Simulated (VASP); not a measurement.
# ScCu (P1) in VASP: single point with PBEsol

Aim: the single point of ScCu with PBEsol.

All numbers are computed with VASP 6.6.1; they aren't measurements. Logs are shortened: lines on timing, memory, paths and dates and some standing lists are left out, and cuts for length are marked.

## 1. The cell of the first run

The typed cell holds 2 atoms: a = 3.293 Å, b = 3.239 Å, c = 3.243 Å, α = 89.12°, β = 89.56°, γ = 88.78°.

## 2. Single point, PBEsol

The input, INCAR:

```
PREC = Accurate
ENCUT = 820
EDIFF = 1E-6
ISMEAR = 0
SIGMA = 0.1
LREAL = F
LASPH = T
NELM = 120
ALGO = Normal
ISIF = 2
LWAVE = F
LCHARG = F
GGA = PS
NBANDS = 22
GGA_COMPAT = F
```

The input, KPOINTS:

```
regular mesh
0
Gamma
  2 2 2
```

The input, POSCAR:

```
ScCu
1.0
    3.2927712731      0.0346521253      0.0122906116
    0.0346521253      3.2389710145      0.0248487126
    0.0122906116      0.0248487126      3.2426998192
Sc Cu
1 1
Direct
    0.4650332903      0.5402134324      0.4794040971
    0.0157533731      0.0126924142     -0.0048933080
```

Potentials or basis: VASP PAW PBE potentials, release 64 (Sc_sv, Cu_sv_GW).

Launch:

```
cat potpaw_PBE.64/Sc_sv/POTCAR potpaw_PBE.64/Cu_sv_GW/POTCAR > POTCAR
mpirun -np 1 vasp_std > vasp.out
```

OUTCAR:

```text
PREC = Accurate
   ENCUT = 820
   EDIFF = 1E-6
   ISMEAR = 0
   LREAL = F
   LASPH = T
   NELM = 120
   ISIF = 2
   GGA = PS

 ion  position               nearest neighbor table
   1  0.465  0.540  0.479-   2 2.62   2 2.70   2 2.79   2 2.81   2 2.85   2 2.93   2 2.94   2 2.97

   2  0.016  0.013  0.995-   1 2.62   1 2.70   1 2.79   1 2.81   1 2.85   1 2.93   1 2.94   1 2.97

  LATTYP: Found a triclinic cell.
 ALAT       =     4.5481477497
 B/A-ratio  =     0.7122133802
 C/A-ratio  =     1.0122892240
 COS(alpha) =     0.0043689572
 COS(beta)  =     0.5014284942
 COS(gamma) =     0.7012521701

  Lattice vectors:

 A1 = (   0.0223615137,   3.2141223019,  -3.2178511066)
 A2 = (   0.0346521253,   3.2389710145,   0.0248487126)
 A3 = (   3.2804806615,   0.0098034127,  -3.2304092076)

Analysis of symmetry for initial positions (statically):
=====================================================================
 Subroutine PRICEL returns:
 Original cell was already a primitive cell.

 Routine SETGRP: Setting up the symmetry group for a
 triclinic supercell.

 Subroutine GETGRP returns: Found  1 space group operations
 (whereof  1 operations were pure point group operations)
 out of a pool of  2 trial point group operations.

The static configuration has the point symmetry C_1 .

Analysis of symmetry for dynamics (positions and initial velocities):
=====================================================================
 Subroutine PRICEL returns:
 Original cell was already a primitive cell.

 Routine SETGRP: Setting up the symmetry group for a
 triclinic supercell.

 Subroutine GETGRP returns: Found  1 space group operations
 (whereof  1 operations were pure point group operations)
 out of a pool of  2 trial point group operations.

The dynamic configuration has the point symmetry C_1 .

 Subroutine INISYM returns: Found  1 space group operations
 (whereof  1 operations are pure point group operations),
 and found     1 'primitive' translations

----------------------------------------------------------------------------------------

                                     Primitive cell

  volume of cell :      34.5776

  direct lattice vectors                    reciprocal lattice vectors
     3.292771273  0.034652125  0.012290612     0.303733865 -0.003240855 -0.001126390
     0.034652125  3.238971015  0.024848713    -0.003240855  0.308792759 -0.002353986
     0.012290612  0.024848713  3.242699819    -0.001126390 -0.002353986  0.308407313

  length of vectors
     3.292976539  3.239251682  3.242818317     0.303753243  0.308818737  0.308418353

  position of ions in fractional coordinates (direct lattice)
     0.465033290  0.540213432  0.479404097
     0.015753373  0.012692414  0.995106692

  ion indices of the primitive-cell ions
   primitive index   ion index
                 1           1
                 2           2

----------------------------------------------------------------------------------------

 KPOINTS: regular mesh

Automatic generation of k-mesh.
 Grid dimensions read from file:
 generate k-points for:    2    2    2

 Generating k-lattice:

  Cartesian coordinates                     Fractional coordinates (reciprocal lattice)
     0.151866933 -0.001620427 -0.000563195     0.500000000 -0.000000000  0.000000000
    -0.001620427  0.154396380 -0.001176993    -0.000000000  0.500000000 -0.000000000
    -0.000563195 -0.001176993  0.154203656    -0.000000000 -0.000000000  0.500000000

  Length of vectors
     0.151876622  0.154409369  0.154209177

  Shift w.r.t. Gamma in fractional coordinates (k-lattice)
     0.000000000  0.000000000  0.000000000

 Subroutine IBZKPT returns following result:
 ===========================================

 Found      8 irreducible k-points:

 Following reciprocal coordinates:
            Coordinates               Weight
  0.000000  0.000000  0.000000      1.000000
  0.500000 -0.000000 -0.000000      1.000000
  0.000000  0.500000  0.000000      1.000000
  0.500000  0.500000  0.000000      1.000000
  0.000000 -0.000000  0.500000      1.000000
  0.500000  0.000000  0.500000      1.000000
 -0.000000  0.500000  0.500000      1.000000
  0.500000  0.500000  0.500000      1.000000
   k-points           NKPTS =      8   k-points in BZ     NKDIM =      8   number of bands    NBANDS=     22
   number of dos      NEDOS =    301   number of ions     NIONS =      2
   total plane-waves  NPLWV =  28800
   dimension x,y,z NGX =    32 NGY =   30 NGZ =   30
   dimension x,y,z NGXF=    64 NGYF=   60 NGZF=   60
   ions per type =               1   1
   NGX,Y,Z   is equivalent  to a cutoff of  16.16, 15.40, 15.38 a.u.
   NGXF,Y,Z  is equivalent  to a cutoff of  32.31, 30.79, 30.76 a.u.
 SYSTEM =  unknown system
   PREC   = accura    normal or accurate (medium, high low for compatibility)
   ISTART =      0    job   : 0-new  1-cont  2-samecut
   ICHARG =      2    charge: 1-file 2-atom 10-const
   ISPIN  =      1    spin polarized calculation?
   LNONCOLLINEAR =      F non collinear calculations
   LSORBIT =      F    spin-orbit coupling
   LASPH  =      T    aspherical Exc in radial PAW
   ENCUT  =  820.0 eV  60.27 Ry    7.76 a.u.   7.69  7.56  7.57*2*pi/ulx,y,z
   NELM   =    120;   NELMIN=  2; NELMDL= -5     # of ELM steps
   EDIFF  = 0.1E-05   stopping-criterion for ELM
   LREAL  =      F    real-space projection
   EDIFFG = 0.1E-04   stopping-criterion for IOM
   NSW    =      0    number of steps for IOM
   IBRION =     -1    ionic relax: 0-MD 1-quasi-New 2-CG
   NFREE  =      0    steps in history (QN), initial steepest desc. (CG)
   ISIF   =      2    stress and relaxation
   ISYM   =      2    0-nonsym 1-usesym 2-fastsym
   POTIM  = 0.5000    time-step for ionic-motion
   TEBEG  =    0.0;   TEEND  =   0.0 temperature during run
   PSTRESS=    0.0 pullay stress
   NELECT =      30.0000    total number of electrons
   NUPDOWN=      -1.0000    fix difference up-down
   EMIN   =  10.00;   EMAX   =-10.00  energy-range for DOS
   EFERMI =   0.00;   METHOD = LEGACY
   ISMEAR =     0;   SIGMA  =   0.10  broadening in eV -4-tet -1-fermi 0-gaus
   EFERMI_NEDOS =   21; number of points for ismear=-14 and -15
   IALGO  =     38    algorithm
   IMIX   =      4    mixing-type and parameters
     AMIX     =   0.40;   BMIX     =  1.00
     AMIX_MAG =   1.60;   BMIX_MAG =  1.00
  volume/ion in A,a.u.               =      17.29       116.67
  Fermi-wavevector in a.u.,A,eV,Ry     =   1.561410  2.950637 33.171011  2.438001
  Thomas-Fermi vector in A             =   2.664479
   LORBIT       =      0    0 simple, 1 ext, 2 COOP (PROOUT), +10 PAW based schemes
   GGA     = PS    functional components
   LHFCALC =     F    Hartree Fock is set to
   AEXX    =    0.0000 exact exchange contribution
   IVDW    =     0    specifies the selected vdW correction
   LEPSILON=     F    determine dielectric tensor
   LRPA    =     F    only Hartree local field effects (RPA)
 non-spin polarized calculation
 Gauss-broadening in eV      SIGMA  =   0.10
  energy-cutoff  :      820.00
  volume of cell :       34.58
 maximum number of plane-waves:      1854
 NGX is ok and might be reduce to    32
   NGX = 15   NGY = 15   NGZ = 15

 number of electron      30.0000006 magnetization

 Free energy of the ion-electron system (eV)
  ---------------------------------------------------
  ext. energy  EPLUGINS =         0.00000000
  ---------------------------------------------------
  free energy    TOTEN  =       -11.28741636 eV

  energy without entropy =      -11.25792148  energy(sigma->0) =      -11.27266892

 E-fermi :   5.4391     XC(G=0): -11.4661

 val. band max:        5.3502068167   @ k =   0.5000   0.0000   0.5000
 cond. band min:       5.4585632308   @ k =  -0.0000   0.5000   0.5000
 fundamental gap:      0.1083564141
 Fermi energy:         5.4391022040

 k-point     1 :       0.0000    0.0000    0.0000
  band No.  band energies     occupation
      1    -107.1095      2.00000
      2     -64.6560      2.00000
      3     -64.6296      2.00000
      4     -64.5868      2.00000
      5     -44.3453      2.00000
      6     -22.9582      2.00000
[... 14 lines left out ...]
     21      12.2760      0.00000
     22      12.3469      0.00000

 k-point     2 :       0.5000   -0.0000   -0.0000
  band No.  band energies     occupation
      1    -107.1094      2.00000
      2     -64.6571      2.00000
      3     -64.6299      2.00000
      4     -64.5873      2.00000
      5     -44.3262      2.00000
      6     -23.1577      2.00000
[... 14 lines left out ...]
     21      16.5578      0.00000
     22      17.4235      0.00000

 k-point     3 :       0.0000    0.5000    0.0000
  band No.  band energies     occupation
      1    -107.1094      2.00000
      2     -64.6570      2.00000
      3     -64.6296      2.00000
      4     -64.5880      2.00000
      5     -44.3220      2.00000
      6     -23.1792      2.00000
[... 14 lines left out ...]
     21      16.1115      0.00000
     22      17.4214      0.00000

 k-point     4 :       0.5000    0.5000    0.0000
  band No.  band energies     occupation
      1    -107.1092      2.00000
      2     -64.6578      2.00000
      3     -64.6297      2.00000
      4     -64.5885      2.00000
      5     -44.3042      2.00000
      6     -23.1503      2.00000
[... 14 lines left out ...]
     21      11.7156      0.00000
     22      12.3107      0.00000

 k-point     5 :       0.0000   -0.0000    0.5000
  band No.  band energies     occupation
      1    -107.1094      2.00000
      2     -64.6559      2.00000
      3     -64.6314      2.00000
      4     -64.5871      2.00000
      5     -44.3223      2.00000
      6     -23.1857      2.00000
[... 14 lines left out ...]
     21      16.0682      0.00000
     22      17.3030      0.00000

 k-point     6 :       0.5000    0.0000    0.5000
  band No.  band energies     occupation
      1    -107.1092      2.00000
      2     -64.6568      2.00000
      3     -64.6315      2.00000
      4     -64.5877      2.00000
      5     -44.3045      2.00000
      6     -23.1551      2.00000
[... 14 lines left out ...]
     21      11.7193      0.00000
     22      12.2967      0.00000

 k-point     7 :      -0.0000    0.5000    0.5000
  band No.  band energies     occupation
      1    -107.1092      2.00000
      2     -64.6568      2.00000
      3     -64.6313      2.00000
      4     -64.5884      2.00000
      5     -44.3004      2.00000
      6     -23.1510      2.00000
[... 14 lines left out ...]
     21      11.7561      0.00000
     22      12.4777      0.00000

 k-point     8 :       0.5000    0.5000    0.5000
  band No.  band energies     occupation
      1    -107.1092      2.00000
      2     -64.6579      2.00000
      3     -64.6318      2.00000
      4     -64.5889      2.00000
      5     -44.2827      2.00000
      6     -23.1281      2.00000
[... 14 lines left out ...]
     21      11.5136      0.00000
     22      11.5886      0.00000

------------------------ aborting loop because EDIFF is reached ----------------------------------------

  FORCE on cell =-STRESS in cart. coord.  units (eV):
  Direction    XX          YY          ZZ          XY          YZ          ZX
  --------------------------------------------------------------------------------------
  -------------------------------------------------------------------------------------
  Total       -0.0587787     -0.8678035     -1.0221588      0.5215344      0.3012558      0.6488977
  in kB       -2.7235510    -40.2102640    -47.3624232     24.1656501     13.9588903     30.0671130
  external PRESSURE =     -30.0987461 kB  Pullay stress =       0.0000000 kB

 VOLUME and BASIS-vectors are now :
 -----------------------------------------------------------------------------
  energy-cutoff  :      820.00
  volume of cell :       34.58
      direct lattice vectors                 reciprocal lattice vectors
     3.292771273  0.034652125  0.012290612     0.303733865 -0.003240855 -0.001126390
     0.034652125  3.238971015  0.024848713    -0.003240855  0.308792759 -0.002353986
     0.012290612  0.024848713  3.242699819    -0.001126390 -0.002353986  0.308407313

 POSITION                                       TOTAL-FORCE (eV/Angst)
 -----------------------------------------------------------------------------------
      1.55586      1.77776      1.57370         0.180426     -0.265714      0.080731
      0.06454      0.06638      3.22734        -0.180426      0.265714     -0.080731
 -----------------------------------------------------------------------------------
    total drift:                               -0.000878      0.000752      0.000482

  FREE ENERGIE OF THE ION-ELECTRON SYSTEM (eV)
  ---------------------------------------------------
  free  energy   TOTEN  =       -11.2874163643 eV

  energy  without entropy=      -11.2579214771  energy(sigma->0) =      -11.27266892
```

Run time: 13 s. Hardware: 1 thread of Intel Xeon Platinum 8488C (Sapphire Rapids), shared host; peak memory 0.19 GiB.

What came out:

- Free energy: -11.2874 eV
- Pressure: -3.0 GPa
- Largest force: 0.331 eV/Å
- Band gap on the k mesh: zero (bands 15 and 16 overlap by 1.83 eV)

Forces in eV/Å, atoms in the order of the input:
```
Sc   0.180 -0.266  0.081
Cu  -0.180  0.266 -0.081
```

Caveat: the k points lie up to 0.97 Å⁻¹ apart, too coarse for converged energies and pressures of a metal; the PAW data sets were made with another functional, which shifts forces and pressure a little.

The gap in the log of VASP goes by the Fermi energy; the results here count the filled bands.